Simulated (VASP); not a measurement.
A run of VASP 6.6.1:

File INCAR:

```
GGA = CA
PREC = Accurate
ENCUT = 300
EDIFF = 1E-5
ALGO = Normal
LREAL = False
LASPH = True
ISMEAR = 1
SIGMA = 0.4
ISYM = 0
LWAVE = False
LCHARG = False
IBRION = 0
SMASS = -2
POTIM = 1
NSW = 9
NELMIN = 4
KPAR = 2
```

Contents of KPOINTS:

```
Automatic mesh
0
Gamma
  8 8 6
  0 0 0
```

POSCAR

```
Ca
1.0
    2.7942000000      2.7942000000      0.0000000000
   -2.7942000000      2.7942000000      0.0000000000
    0.0000000000      0.0000000000      5.5884000000
Ca
2
Direct
    0.0000000000      0.0000000000     -0.0035788419
    0.5000000000      0.5000000000      0.5035788419

    0.0000000000   0.0000000000   0.0050000000
    0.0000000000   0.0000000000  -0.0050000000
```

Potentials or basis: VASP PAW LDA potentials, release 64 (Ca_pv).

Run with:

```bash
$ cat potpaw_LDA.64/Ca_pv/POTCAR > POTCAR
$ mpirun -np 2 vasp_std > vasp.out
```

Hardware: 2 MPI ranks on Intel(R) Xeon(R) 6975P-C (Granite Rapids) (shared host).

Question: How long does it take, and how much memory?

Answer: It took 56 s on 2 MPI ranks on Intel(R) Xeon(R) 6975P-C (Granite Rapids), on a shared host, peak memory 0.26 GiB a rank. Counts: scf iterations 42, k points 196, ion steps 9.
